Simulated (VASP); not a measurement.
# ScPt (P4mm) in VASP: further runs, part 2 of 2

VASP 6.6.1. Earlier steps stand in the parts before.

**3. Single point, PBEsol (all Sc atoms moved +0.263 Å, as atom 1 along Cartesian [0 0 1])**

File INCAR:

```
ALGO     = Fast           # electronic algorithm
EDIFF    = 1E-7           # SCF threshold, eV
ENCUT    = 520            # plane-wave cutoff, eV
GGA      = PS             # functional
ISIF     = 2              # what is computed and relaxed
ISMEAR   = 0              # smearing method
LASPH    = True           # aspherical terms in the spheres
LCHARG   = False          # write CHGCAR
LREAL    = False          # projectors in reciprocal space
LWAVE    = False          # write WAVECAR
NBANDS   = 18             # bands
NELM     = 80             # most SCF steps
PREC     = Accurate       # precision mode
SIGMA    = 0.15           # smearing width, eV
```

File KPOINTS:

```
k-points
0
Gamma
  14 14 14
```

File POSCAR:

```
ScPt
1.0
    3.2700000000      0.0000000000      0.0000000000
    0.0000000000      3.2700000000      0.0000000000
    0.0000000000      0.0000000000      3.2700000000
Sc Pt
1 1
Direct
    0.5000000000      0.5000000000      0.5802752294
    0.0000000000      0.0000000000      0.0000000000
```

Potentials or basis: VASP PAW PBE potentials, release 64 (Sc_sv, Pt).

The run is started by

```console
> cat potpaw_PBE.64/Sc_sv/POTCAR potpaw_PBE.64/Pt/POTCAR > POTCAR
> mpirun -np 1 vasp_std > vasp.out
```

OUTCAR:

```text
EDIFF = 1E-7
   ENCUT = 520
   GGA = PS
   ISIF = 2
   ISMEAR = 0
   LASPH = True
   LREAL = False
   NELM = 80
   PREC = Accurate

 ion  position               nearest neighbor table
   1  0.500  0.500  0.580-   2 2.69   2 2.69   2 2.69   2 2.69   2 2.99   2 2.99   2 2.99   2 2.99

   2  0.000  0.000  0.000-   1 2.69   1 2.69   1 2.69   1 2.69   1 2.99   1 2.99   1 2.99   1 2.99

  LATTYP: Found a simple cubic cell.
 ALAT       =     3.2700000000

  Lattice vectors:

 A1 = (   3.2700000000,   0.0000000000,   0.0000000000)
 A2 = (   0.0000000000,   3.2700000000,   0.0000000000)
 A3 = (   0.0000000000,   0.0000000000,   3.2700000000)

Analysis of symmetry for initial positions (statically):
=====================================================================
 Subroutine PRICEL returns:
 Original cell was already a primitive cell.

 Routine SETGRP: Setting up the symmetry group for a
 simple cubic supercell.

 Subroutine GETGRP returns: Found  8 space group operations
 (whereof  8 operations were pure point group operations)
 out of a pool of 48 trial point group operations.

The static configuration has the point symmetry C_4v.

Analysis of symmetry for dynamics (positions and initial velocities):
=====================================================================
 Subroutine PRICEL returns:
 Original cell was already a primitive cell.

 Routine SETGRP: Setting up the symmetry group for a
 simple cubic supercell.

 Subroutine GETGRP returns: Found  8 space group operations
 (whereof  8 operations were pure point group operations)
 out of a pool of 48 trial point group operations.

The dynamic configuration has the point symmetry C_4v.

 Subroutine INISYM returns: Found  8 space group operations
 (whereof  8 operations are pure point group operations),
 and found     1 'primitive' translations

----------------------------------------------------------------------------------------

                                     Primitive cell

  volume of cell :      34.9658

  direct lattice vectors                    reciprocal lattice vectors
     3.270000000  0.000000000  0.000000000     0.305810398  0.000000000  0.000000000
     0.000000000  3.270000000  0.000000000     0.000000000  0.305810398  0.000000000
     0.000000000  0.000000000  3.270000000     0.000000000  0.000000000  0.305810398

  length of vectors
     3.270000000  3.270000000  3.270000000     0.305810398  0.305810398  0.305810398

  position of ions in fractional coordinates (direct lattice)
     0.500000000  0.500000000  0.580275229
     0.000000000  0.000000000  0.000000000

  ion indices of the primitive-cell ions
   primitive index   ion index
                 1           1
                 2           2

----------------------------------------------------------------------------------------

 KPOINTS: k-points

Automatic generation of k-mesh.
 Grid dimensions read from file:
 generate k-points for:   14   14   14

 Generating k-lattice:

  Cartesian coordinates                     Fractional coordinates (reciprocal lattice)
     0.021843600  0.000000000  0.000000000     0.071428571  0.000000000  0.000000000
     0.000000000  0.021843600  0.000000000     0.000000000  0.071428571  0.000000000
     0.000000000  0.000000000  0.021843600     0.000000000  0.000000000  0.071428571

  Length of vectors
     0.021843600  0.021843600  0.021843600

  Shift w.r.t. Gamma in fractional coordinates (k-lattice)
     0.000000000  0.000000000  0.000000000

 Subroutine IBZKPT returns following result:
 ===========================================

 Found    288 irreducible k-points:

 Following reciprocal coordinates:
            Coordinates               Weight
  0.000000  0.000000  0.000000      1.000000
  0.071429  0.000000  0.000000      4.000000
  0.000000  0.000000  0.071429      2.000000
  0.142857  0.000000  0.000000      4.000000
  0.000000  0.000000  0.142857      2.000000
  0.214286  0.000000  0.000000      4.000000
[... 16 lines left out ...]
  0.071429  0.000000  0.214286      8.000000
  0.285714  0.071429  0.000000      8.000000
 [... further k-points ...]
   k-points           NKPTS =    288   k-points in BZ     NKDIM =    288   number of bands    NBANDS=     18
   number of dos      NEDOS =    301   number of ions     NIONS =      2
   total plane-waves  NPLWV =  13824
   dimension x,y,z NGX =    24 NGY =   24 NGZ =   24
   dimension x,y,z NGXF=    48 NGYF=   48 NGZF=   48
   ions per type =               1   1
   NGX,Y,Z   is equivalent  to a cutoff of  12.20, 12.20, 12.20 a.u.
   NGXF,Y,Z  is equivalent  to a cutoff of  24.40, 24.40, 24.40 a.u.
 SYSTEM =  unknown system
   PREC   = accura    normal or accurate (medium, high low for compatibility)
   ISTART =      0    job   : 0-new  1-cont  2-samecut
   ICHARG =      2    charge: 1-file 2-atom 10-const
   ISPIN  =      1    spin polarized calculation?
   LNONCOLLINEAR =      F non collinear calculations
   LSORBIT =      F    spin-orbit coupling
   LASPH  =      T    aspherical Exc in radial PAW
   ENCUT  =  520.0 eV  38.22 Ry    6.18 a.u.   6.08  6.08  6.08*2*pi/ulx,y,z
   NELM   =     80;   NELMIN=  2; NELMDL= -5     # of ELM steps
   EDIFF  = 0.1E-06   stopping-criterion for ELM
   LREAL  =      F    real-space projection
   EDIFFG = 0.1E-05   stopping-criterion for IOM
   NSW    =      0    number of steps for IOM
   IBRION =     -1    ionic relax: 0-MD 1-quasi-New 2-CG
   NFREE  =      0    steps in history (QN), initial steepest desc. (CG)
   ISIF   =      2    stress and relaxation
   ISYM   =      2    0-nonsym 1-usesym 2-fastsym
   POTIM  = 0.5000    time-step for ionic-motion
   TEBEG  =    0.0;   TEEND  =   0.0 temperature during run
   PSTRESS=    0.0 pullay stress
   NELECT =      21.0000    total number of electrons
   NUPDOWN=      -1.0000    fix difference up-down
   EMIN   =  10.00;   EMAX   =-10.00  energy-range for DOS
   EFERMI =   0.00;   METHOD = LEGACY
   ISMEAR =     0;   SIGMA  =   0.15  broadening in eV -4-tet -1-fermi 0-gaus
   EFERMI_NEDOS =   21; number of points for ismear=-14 and -15
   IALGO  =     68    algorithm
   IMIX   =      4    mixing-type and parameters
     AMIX     =   0.40;   BMIX     =  1.00
     AMIX_MAG =   1.60;   BMIX_MAG =  1.00
  volume/ion in A,a.u.               =      17.48       117.98
  Fermi-wavevector in a.u.,A,eV,Ry     =   1.381233  2.610151 25.957245  1.907804
  Thomas-Fermi vector in A             =   2.506036
   LORBIT       =      0    0 simple, 1 ext, 2 COOP (PROOUT), +10 PAW based schemes
   GGA     = PS    functional components
   LHFCALC =     F    Hartree Fock is set to
   AEXX    =    0.0000 exact exchange contribution
   IVDW    =     0    specifies the selected vdW correction
   LEPSILON=     F    determine dielectric tensor
   LRPA    =     F    only Hartree local field effects (RPA)
 non-spin polarized calculation
 RMM-DIIS sequential band-by-band and
 Gauss-broadening in eV      SIGMA  =   0.15
  energy-cutoff  :      520.00
  volume of cell :       34.97
 maximum number of plane-waves:       968
   NGX = 13   NGY = 13   NGZ = 13

 number of electron      20.9999993 magnetization

 Free energy of the ion-electron system (eV)
  ---------------------------------------------------
  ext. energy  EPLUGINS =         0.00000000
  ---------------------------------------------------
  free energy    TOTEN  =       -15.85211003 eV

  energy without entropy =      -15.84035227  energy(sigma->0) =      -15.84623115

 E-fermi :   7.8676     XC(G=0): -12.0929

 val. band max:        7.8510859376   @ k =   0.0000   0.5000   0.4286
 cond. band min:       7.8751642261   @ k =   0.4286   0.4286   0.2143
 fundamental gap:      0.0240782885
 Fermi energy:         7.8676469241

 k-point     1 :       0.0000    0.0000    0.0000
  band No.  band energies     occupation
      1     -41.6167      2.00000
      2     -20.2626      2.00000
      3     -20.2426      2.00000
      4     -20.2426      2.00000
      5      -0.2222      2.00000
      6       2.5256      2.00000
[... 10 lines left out ...]
     17      15.2230      0.00000
     18      15.8715      0.00000
[... 463 lines left out ...]
 k-point    24 :       0.2857    0.0714    0.0000
  band No.  band energies     occupation
      1     -41.6014      2.00000
      2     -20.3945      2.00000
      3     -20.2515      2.00000
      4     -20.2477      2.00000
      5       1.2006      2.00000
      6       3.0941      2.00000
[... 10 lines left out ...]
     17      18.0420      0.00000
     18      18.4832      0.00000

 [... further k-points ...]

------------------------ aborting loop because EDIFF is reached ----------------------------------------

  FORCE on cell =-STRESS in cart. coord.  units (eV):
  Direction    XX          YY          ZZ          XY          YZ          ZX
  --------------------------------------------------------------------------------------
  -------------------------------------------------------------------------------------
  Total        0.4705300      0.4705300      0.2153151      0.0000000     -0.0000000      0.0000000
  in kB       21.5602903     21.5602903      9.8660148      0.0000000     -0.0000000      0.0000000
  external PRESSURE =      17.6621985 kB  Pullay stress =       0.0000000 kB

 VOLUME and BASIS-vectors are now :
 -----------------------------------------------------------------------------
  energy-cutoff  :      520.00
  volume of cell :       34.97
      direct lattice vectors                 reciprocal lattice vectors
     3.270000000  0.000000000  0.000000000     0.305810398  0.000000000  0.000000000
     0.000000000  3.270000000  0.000000000     0.000000000  0.305810398  0.000000000
     0.000000000  0.000000000  3.270000000     0.000000000  0.000000000  0.305810398

 POSITION                                       TOTAL-FORCE (eV/Angst)
 -----------------------------------------------------------------------------------
      1.63500      1.63500      1.89750         0.000000      0.000000     -1.018974
      0.00000      0.00000      0.00000         0.000000     -0.000000      1.018974
 -----------------------------------------------------------------------------------
    total drift:                                0.000000     -0.000000      0.000493

  FREE ENERGIE OF THE ION-ELECTRON SYSTEM (eV)
  ---------------------------------------------------
  free  energy   TOTEN  =       -15.8521100265 eV

  energy  without entropy=      -15.8403522693  energy(sigma->0) =      -15.84623115
```

It took 97 s on 1 thread of Intel Xeon Platinum 8488C (Sapphire Rapids), shared host; peak memory 0.29 GiB.

Results:

```yaml
Free_energy: -15.8521 eV
Pressure: 1.8 GPa
Largest_force: 1.019 eV/Å
Band_gap_on_the_k_mesh: zero (an odd number of electrons rules out a gap without spin polarisation)
```

Forces in eV/Å, atoms in the order of the input:
```
Sc   0.000  0.000 -1.019
Pt   0.000  0.000  1.019
```

Stress tensor (GPa, compression positive):
```
2.16 0.00 0.00
0.00 2.16 0.00
0.00 0.00 0.99
```

Caveat: the cell differs from its parent crystal (all Sc atoms moved +0.263 Å, as atom 1 along Cartesian [0 0 1]); the PAW data sets were made with another functional, which shifts forces and pressure a little; spin-orbit coupling is left out, which moves the levels of the heavy elements.

**4. Single point, PBEsol (all Sc atoms moved +0.188 Å, as atom 1 along Cartesian [0 0 1])**

File INCAR:

```
SYSTEM = ScPt
PREC     = Accurate       ! precision mode
ENCUT    = 520            ! plane-wave cutoff, eV
EDIFF    = 1E-6           ! SCF threshold, eV
ISMEAR   = 0              ! smearing method
SIGMA    = 0.15           ! smearing width, eV
LREAL    = .FALSE.        ! projectors in reciprocal space
LASPH    = .TRUE.         ! aspherical terms in the spheres
NELM     = 60             ! most SCF steps
ALGO     = Fast           ! electronic algorithm
ISIF     = 2              ! what is computed and relaxed
LWAVE    = .FALSE.        ! write WAVECAR
LCHARG   = .TRUE.         ! write CHGCAR
GGA      = PS             ! functional
LELF     = .TRUE.         ! ELF
LVHAR    = .TRUE.       
NBANDS   = 18             ! bands
```

File KPOINTS:

```
regular mesh
0
G
  14 14 14
  0 0 0
```

Edit POSCAR of step 3 so:

```diff
@@ -8,3 +8,3 @@
 Direct
-    0.5000000000      0.5000000000      0.5802752294
+    0.5000000000      0.5000000000      0.5573394495
     0.0000000000      0.0000000000      0.0000000000
```

The run is started by

```console
> cat potpaw_PBE.64/Sc_sv/POTCAR potpaw_PBE.64/Pt/POTCAR > POTCAR
> mpirun -np 1 vasp_std > vasp.out
```

Run time: 66 s. Hardware: 1 thread of Intel Xeon Platinum 8488C (Sapphire Rapids), shared host; peak memory 0.29 GiB.

Results (log left out):

| Property | Result |
| --- | --- |
| Free energy | -15.9162 eV |
| Pressure | 0.3 GPa |
| Largest force | 0.699 eV/Å |
| Band gap on the k mesh | zero (an odd number of electrons rules out a gap without spin polarisation) |

Forces in eV/Å, atoms in the order of the input:
```
Sc   0.000  0.000 -0.699
Pt   0.000  0.000  0.699
```

Stress tensor (GPa, compression positive):
```
 0.51  0.00  0.00
 0.00  0.51  0.00
 0.00  0.00 -0.03
```

Levels at points of the mesh, in eV from the Fermi level:
```
           k point  band 7  band 8  band 9  band 10  band 11  band 12  band 13  band 14
(0.00, 0.00, 0.00)   -5.17   -2.90   -2.79    -2.79     1.28     1.58     3.45     3.45
(0.50, 0.00, 0.00)   -3.39   -3.28   -3.27    -2.50    -0.92     0.12     1.35     1.41
(0.00, 0.00, 0.50)   -3.32   -3.21   -3.21    -2.52    -0.92     0.05     1.25     1.25
(0.50, 0.50, 0.00)   -3.80   -3.80   -1.60    -0.89     0.30     0.30     1.90     3.38
(0.00, 0.50, 0.50)   -3.90   -3.89   -1.59    -0.80     0.24     0.35     2.15     3.59
(0.50, 0.50, 0.50)   -4.30   -1.54   -1.53    -1.40    -1.35    -1.35     3.09     3.76
```

Caveat: the cell differs from its parent crystal (all Sc atoms moved +0.188 Å, as atom 1 along Cartesian [0 0 1]); the PAW data sets were made with another functional, which shifts forces and pressure a little; spin-orbit coupling is left out, which moves the levels of the heavy elements.

**5. Summary**

| cell | further INCAR settings | gap on the mesh (eV) | pressure (GPa) | largest force (eV/Å) |
| --- | --- | --- | --- | --- |
| as given, atomic positions A | ALGO = Fast; EDIFF = 1e-07; NBANDS = 18 | none | -0.2 | 0.55 |
| as given, atomic positions B | ALGO = Fast; EDIFF = 1e-07; NBANDS = 18 | none | 1.8 | 1.02 |
| as given, atomic positions C | ALGO = Fast; EDIFF = 1e-06; NBANDS = 18 | none | 0.3 | 0.70 |

Alike in all rows: task single point; level PBEsol; potentials or basis VASP PAW PBE potentials, release 64 (Sc_sv, Pt); no spin polarisation; k mesh 14 × 14 × 14; cutoff (eV) 520; smearing gaussian 0.15 eV.

Caveats: the PAW data sets were made with another functional, which shifts forces and pressure a little; spin-orbit coupling is left out, which moves the levels of the heavy elements.

Absolute energies hang on the potentials; compare differences alone.
